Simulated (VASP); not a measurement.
# ZnGeAs2 (I-42d) in VASP: further runs

Runs on ZnGeAs2. Level: PBEsol. Tasks: single point.

All numbers are computed with VASP 6.6.1; they aren't measurements. Logs are shortened: lines on timing, memory, paths and dates and some standing lists are left out, and cuts for length are marked.

## Step 1: The cell of the first run

It takes space group I-42d (No. 122, tetragonal). The conventional cell has a = 5.593 Å, b = 5.593 Å, c = 10.999 Å, α = 90.00°, β = 90.00°, γ = 90.00°. As (site symmetry 2) has 2 Ge at 2.36 Å and 2 Zn at 2.45 Å within 3.1 Å. Ge (site symmetry -4) has 4 As at 2.36 Å within 3.1 Å. Within 3.2 Å of Zn (site symmetry -4) lie 4 As at 2.45 Å.

## Step 2: Single point, PBEsol (21.51 Å³/atom)

INCAR reads:

```
ALGO = Normal
EDIFF = 1E-6
ENCUT = 520
GGA = PS
ISIF = 2
ISMEAR = -1
LASPH = True
LCHARG = False
LREAL = False
LWAVE = False
NBANDS = 46
NELM = 60
PREC = Accurate
SIGMA = 0.05
```

KPOINTS reads:

```
k-points
0
Gamma
  7 7 7
```

POSCAR reads:

```
ZnGeAs2
1.0
   -2.7966844923      2.7966844923      5.4996529258
    2.7966844923     -2.7966844923      5.4996529258
    2.7966844923      2.7966844923     -5.4996529258
As Ge Zn
4 2 2
Direct
    0.1390000000      0.6250000000      0.0140000000
    0.8750000000      0.8610000000      0.4860000000
    0.6110000000      0.1250000000      0.9860000000
    0.3750000000      0.3890000000      0.5140000000
    0.2500000000      0.7500000000      0.5000000000
    0.5000000000      0.5000000000      0.0000000000
    0.7500000000      0.2500000000      0.5000000000
    0.0000000000      0.0000000000      0.0000000000
```

Potentials or basis: VASP PAW PBE potentials, release 64 (As, Ge_d, Zn).

Run with:

```bash
$ cat potpaw_PBE.64/As/POTCAR potpaw_PBE.64/Ge_d/POTCAR potpaw_PBE.64/Zn/POTCAR > POTCAR
$ mpirun -np 1 vasp_std > vasp.out
```

OUTCAR:

```text
EDIFF = 1E-6
   ENCUT = 520
   GGA = PS
   ISIF = 2
   ISMEAR = -1
   LASPH = True
   LREAL = False
   NELM = 60
   PREC = Accurate

 ion  position               nearest neighbor table
   1  0.139  0.625  0.014-   5 2.36   6 2.36   8 2.45   7 2.45
   2  0.875  0.861  0.486-   5 2.36   6 2.36   8 2.45   7 2.45
   3  0.611  0.125  0.986-   5 2.36   6 2.36   7 2.45   8 2.45
   4  0.375  0.389  0.514-   5 2.36   6 2.36   7 2.45   8 2.45
   5  0.250  0.750  0.500-   1 2.36   2 2.36   3 2.36   4 2.36
   6  0.500  0.500  0.000-   1 2.36   2 2.36   3 2.36   4 2.36
   7  0.750  0.250  0.500-   1 2.45   2 2.45   4 2.45   3 2.45
   8  0.000  0.000  0.000-   4 2.45   1 2.45   3 2.45   2 2.45

  LATTYP: Found a body centered tetragonal cell.
 ALAT       =     5.5933689846
 C/A-ratio  =     1.9664902998

  Lattice vectors:

 A1 = (  -2.7966844923,   2.7966844923,   5.4996529258)
 A2 = (   2.7966844923,  -2.7966844923,   5.4996529258)
 A3 = (   2.7966844923,   2.7966844923,  -5.4996529258)

Analysis of symmetry for initial positions (statically):
=====================================================================
 Subroutine PRICEL returns:
 Original cell was already a primitive cell.

 Routine SETGRP: Setting up the symmetry group for a
 body centered tetragonal supercell.

 Subroutine GETGRP returns: Found  8 space group operations
 (whereof  4 operations were pure point group operations)
 out of a pool of 16 trial point group operations.

The static configuration has the point symmetry S_4 .
 The point group associated with its full space group is D_2d.

Analysis of symmetry for dynamics (positions and initial velocities):
=====================================================================
 Subroutine PRICEL returns:
 Original cell was already a primitive cell.

 Routine SETGRP: Setting up the symmetry group for a
 body centered tetragonal supercell.

 Subroutine GETGRP returns: Found  8 space group operations
 (whereof  4 operations were pure point group operations)
 out of a pool of 16 trial point group operations.

The dynamic configuration has the point symmetry S_4 .
 The point group associated with its full space group is D_2d.

 Subroutine INISYM returns: Found  8 space group operations
 (whereof  4 operations are pure point group operations),
 and found     1 'primitive' translations

----------------------------------------------------------------------------------------

                                     Primitive cell

  volume of cell :     172.0609

  direct lattice vectors                    reciprocal lattice vectors
    -2.796684492  2.796684492  5.499652926     0.000000000  0.178783127  0.090914828
     2.796684492 -2.796684492  5.499652926     0.178783127  0.000000000  0.090914828
     2.796684492  2.796684492 -5.499652926     0.178783127  0.178783127  0.000000000

  length of vectors
     6.774147223  6.774147223  6.774147223     0.200571465  0.200571465  0.252837524

  position of ions in fractional coordinates (direct lattice)
     0.139000000  0.625000000  0.014000000
     0.875000000  0.861000000  0.486000000
     0.611000000  0.125000000  0.986000000
     0.375000000  0.389000000  0.514000000
     0.250000000  0.750000000  0.500000000
     0.500000000  0.500000000  0.000000000
     0.750000000  0.250000000  0.500000000
     0.000000000  0.000000000  0.000000000

  ion indices of the primitive-cell ions
   primitive index   ion index
                 1           1
                 2           2
                 3           3
                 4           4
                 5           5
                 6           6
                 7           7
                 8           8

----------------------------------------------------------------------------------------

 KPOINTS: k-points

Automatic generation of k-mesh.
 Grid dimensions read from file:
 generate k-points for:    7    7    7

 Generating k-lattice:

  Cartesian coordinates                     Fractional coordinates (reciprocal lattice)
     0.000000000  0.025540447  0.012987833     0.142857143  0.000000000  0.000000000
     0.025540447  0.000000000  0.012987833     0.000000000  0.142857143  0.000000000
     0.025540447  0.025540447  0.000000000     0.000000000  0.000000000  0.142857143

  Length of vectors
     0.028653066  0.028653066  0.036119646

  Shift w.r.t. Gamma in fractional coordinates (k-lattice)
     0.000000000  0.000000000  0.000000000

 Subroutine IBZKPT returns following result:
 ===========================================

 Found     40 irreducible k-points:

 Following reciprocal coordinates:
            Coordinates               Weight
  0.000000  0.000000  0.000000      1.000000
  0.142857 -0.000000  0.000000      8.000000
  0.285714 -0.000000  0.000000      8.000000
  0.428571 -0.000000  0.000000      8.000000
  0.142857  0.142857  0.000000      8.000000
  0.285714  0.142857  0.000000     16.000000
[... 16 lines left out ...]
 -0.142857  0.285714  0.142857      8.000000
 -0.428571  0.428571  0.142857      8.000000
 [... further k-points ...]
   k-points           NKPTS =     40   k-points in BZ     NKDIM =     40   number of bands    NBANDS=     46
   number of dos      NEDOS =    301   number of ions     NIONS =      8
   total plane-waves  NPLWV = 125000
   dimension x,y,z NGX =    50 NGY =   50 NGZ =   50
   dimension x,y,z NGXF=   100 NGYF=  100 NGZF=  100
   ions per type =               4   2   2
   NGX,Y,Z   is equivalent  to a cutoff of  12.27, 12.27, 12.27 a.u.
   NGXF,Y,Z  is equivalent  to a cutoff of  24.54, 24.54, 24.54 a.u.
 SYSTEM =  unknown system
   PREC   = accura    normal or accurate (medium, high low for compatibility)
   ISTART =      0    job   : 0-new  1-cont  2-samecut
   ICHARG =      2    charge: 1-file 2-atom 10-const
   ISPIN  =      1    spin polarized calculation?
   LNONCOLLINEAR =      F non collinear calculations
   LSORBIT =      F    spin-orbit coupling
   LASPH  =      T    aspherical Exc in radial PAW
   ENCUT  =  520.0 eV  38.22 Ry    6.18 a.u.  12.60 12.60 12.60*2*pi/ulx,y,z
   NELM   =     60;   NELMIN=  2; NELMDL= -5     # of ELM steps
   EDIFF  = 0.1E-05   stopping-criterion for ELM
   LREAL  =      F    real-space projection
   EDIFFG = 0.1E-04   stopping-criterion for IOM
   NSW    =      0    number of steps for IOM
   IBRION =     -1    ionic relax: 0-MD 1-quasi-New 2-CG
   NFREE  =      0    steps in history (QN), initial steepest desc. (CG)
   ISIF   =      2    stress and relaxation
   ISYM   =      2    0-nonsym 1-usesym 2-fastsym
   POTIM  = 0.5000    time-step for ionic-motion
   TEBEG  =    0.0;   TEEND  =   0.0 temperature during run
   PSTRESS=    0.0 pullay stress
   NELECT =      72.0000    total number of electrons
   NUPDOWN=      -1.0000    fix difference up-down
   EMIN   =  10.00;   EMAX   =-10.00  energy-range for DOS
   EFERMI =   0.00;   METHOD = LEGACY
   ISMEAR =    -1;   SIGMA  =   0.05  broadening in eV -4-tet -1-fermi 0-gaus
   EFERMI_NEDOS =   21; number of points for ismear=-14 and -15
   IALGO  =     38    algorithm
   IMIX   =      4    mixing-type and parameters
     AMIX     =   0.40;   BMIX     =  1.00
     AMIX_MAG =   1.60;   BMIX_MAG =  1.00
  volume/ion in A,a.u.               =      21.51       145.14
  Fermi-wavevector in a.u.,A,eV,Ry     =   1.224498  2.313967 20.400529  1.499397
  Thomas-Fermi vector in A             =   2.359571
   LORBIT       =      0    0 simple, 1 ext, 2 COOP (PROOUT), +10 PAW based schemes
   GGA     = PS    functional components
   LHFCALC =     F    Hartree Fock is set to
   AEXX    =    0.0000 exact exchange contribution
   IVDW    =     0    specifies the selected vdW correction
   LEPSILON=     F    determine dielectric tensor
   LRPA    =     F    only Hartree local field effects (RPA)
 non-spin polarized calculation
  energy-cutoff  :      520.00
  volume of cell :      172.06
 maximum number of plane-waves:      4661
   NGX = 25   NGY = 25   NGZ = 25

 number of electron      72.0000010 magnetization

 Free energy of the ion-electron system (eV)
  ---------------------------------------------------
  ext. energy  EPLUGINS =         0.00000000
  ---------------------------------------------------
  free energy    TOTEN  =       -34.25011462 eV

  energy without entropy =      -34.25009100  energy(sigma->0) =      -34.25010281

 E-fermi :   4.0831     XC(G=0):  -9.9482

 val. band max:        3.7882917940   @ k =   0.0000   0.0000   0.0000
 cond. band min:       4.3425548347   @ k =   0.0000   0.0000   0.0000
 fundamental gap:      0.5542630408
 Fermi energy:         4.0831187917

 k-point     1 :       0.0000    0.0000    0.0000
  band No.  band energies     occupation
      1     -21.1949      2.00000
      2     -21.1947      2.00000
      3     -21.1947      2.00000
      4     -21.1882      2.00000
      5     -21.1831      2.00000
      6     -21.1831      2.00000
[... 38 lines left out ...]
     45       8.5782      0.00000
     46       8.6688      0.00000

 k-point     2 :       0.1429   -0.0000    0.0000
  band No.  band energies     occupation
      1     -21.1952      2.00000
      2     -21.1946      2.00000
      3     -21.1944      2.00000
      4     -21.1882      2.00000
      5     -21.1836      2.00000
      6     -21.1830      2.00000
[... 38 lines left out ...]
     45       8.5571      0.00000
     46       9.1347      0.00000

 k-point     3 :       0.2857   -0.0000    0.0000
  band No.  band energies     occupation
      1     -21.1955      2.00000
      2     -21.1945      2.00000
      3     -21.1935      2.00000
      4     -21.1882      2.00000
      5     -21.1849      2.00000
      6     -21.1826      2.00000
[... 38 lines left out ...]
     45       8.6306      0.00000
     46       9.2778      0.00000

 k-point     4 :       0.4286   -0.0000    0.0000
  band No.  band energies     occupation
      1     -21.1956      2.00000
      2     -21.1945      2.00000
      3     -21.1926      2.00000
      4     -21.1877      2.00000
      5     -21.1865      2.00000
      6     -21.1824      2.00000
[... 920 lines left out ...]
     45       9.2113      0.00000
     46       9.4692      0.00000

 k-point    23 :      -0.1429    0.2857    0.1429
  band No.  band energies     occupation
      1     -21.1958      2.00000
      2     -21.1943      2.00000
      3     -21.1924      2.00000
      4     -21.1872      2.00000
      5     -21.1871      2.00000
      6     -21.1825      2.00000
[... 38 lines left out ...]
     45       9.1323      0.00000
     46       9.6228      0.00000

 k-point    24 :      -0.4286    0.4286    0.1429
  band No.  band energies     occupation
      1     -21.1952      2.00000
      2     -21.1946      2.00000
      3     -21.1908      2.00000
      4     -21.1893      2.00000
      5     -21.1857      2.00000
      6     -21.1841      2.00000
[... 38 lines left out ...]
     45       8.7120      0.00000
     46       8.9646      0.00000

 [... further k-points ...]

------------------------ aborting loop because EDIFF is reached ----------------------------------------

  FORCE on cell =-STRESS in cart. coord.  units (eV):
  Direction    XX          YY          ZZ          XY          YZ          ZX
  --------------------------------------------------------------------------------------
  -------------------------------------------------------------------------------------
  Total        4.2960262      4.2960262      3.9705027      0.0000000      0.0000000      0.0000000
  in kB       40.0032508     40.0032508     36.9720777      0.0000000      0.0000000      0.0000000
  external PRESSURE =      38.9928597 kB  Pullay stress =       0.0000000 kB

 VOLUME and BASIS-vectors are now :
 -----------------------------------------------------------------------------
  energy-cutoff  :      520.00
  volume of cell :      172.06
      direct lattice vectors                 reciprocal lattice vectors
    -2.796684492  2.796684492  5.499652926     0.000000000  0.178783127  0.090914828
     2.796684492 -2.796684492  5.499652926     0.178783127  0.000000000  0.090914828
     2.796684492  2.796684492 -5.499652926     0.178783127  0.178783127  0.000000000

 POSITION                                       TOTAL-FORCE (eV/Angst)
 -----------------------------------------------------------------------------------
      1.39834     -1.32004      4.12474        -0.000000     -1.015349      0.000000
      1.32004      1.39834      6.87457         1.015349     -0.000000      0.000000
      1.39834      4.11672     -1.37491        -0.000000      1.015349      0.000000
      1.47665      1.39834      1.37491        -1.015349     -0.000000      0.000000
      2.79668     -0.00000      2.74983        -0.000000     -0.000000      0.000000
      0.00000      0.00000      5.49965        -0.000000     -0.000000      0.000000
     -0.00000      2.79668      2.74983        -0.000000     -0.000000      0.000000
      0.00000      0.00000      0.00000         0.000000     -0.000000     -0.000000
 -----------------------------------------------------------------------------------
    total drift:                                0.000010      0.000010      0.000003

  FREE ENERGIE OF THE ION-ELECTRON SYSTEM (eV)
  ---------------------------------------------------
  free  energy   TOTEN  =       -34.2501146223 eV

  energy  without entropy=      -34.2500909995  energy(sigma->0) =      -34.25010281
```

Wall time 6.1 min (1 thread of Intel Xeon Platinum 8259CL at 2.50GHz (Skylake/Cascade Lake), shared host); peak memory 0.52 GiB.

What came out:

```yaml
Free_energy: -34.2501 eV
Pressure: 3.9 GPa
Largest_force: 1.015 eV/Å
Band_gap_on_the_k_mesh: 0.55 eV
```

Forces in eV/Å, atoms in the order of the input:
```
As   0.000 -1.015  0.000
As   1.015  0.000  0.000
As   0.000  1.015  0.000
As  -1.015  0.000  0.000
Ge   0.000  0.000  0.000
Ge   0.000  0.000  0.000
Zn   0.000  0.000  0.000
Zn   0.000  0.000  0.000
```

Caveat: the cell stands under pressure; semilocal functionals underestimate gaps, and a narrow one can read as zero; the PAW data sets were made with another functional, which shifts forces and pressure a little.

(Part 1 of 2 ends here.)
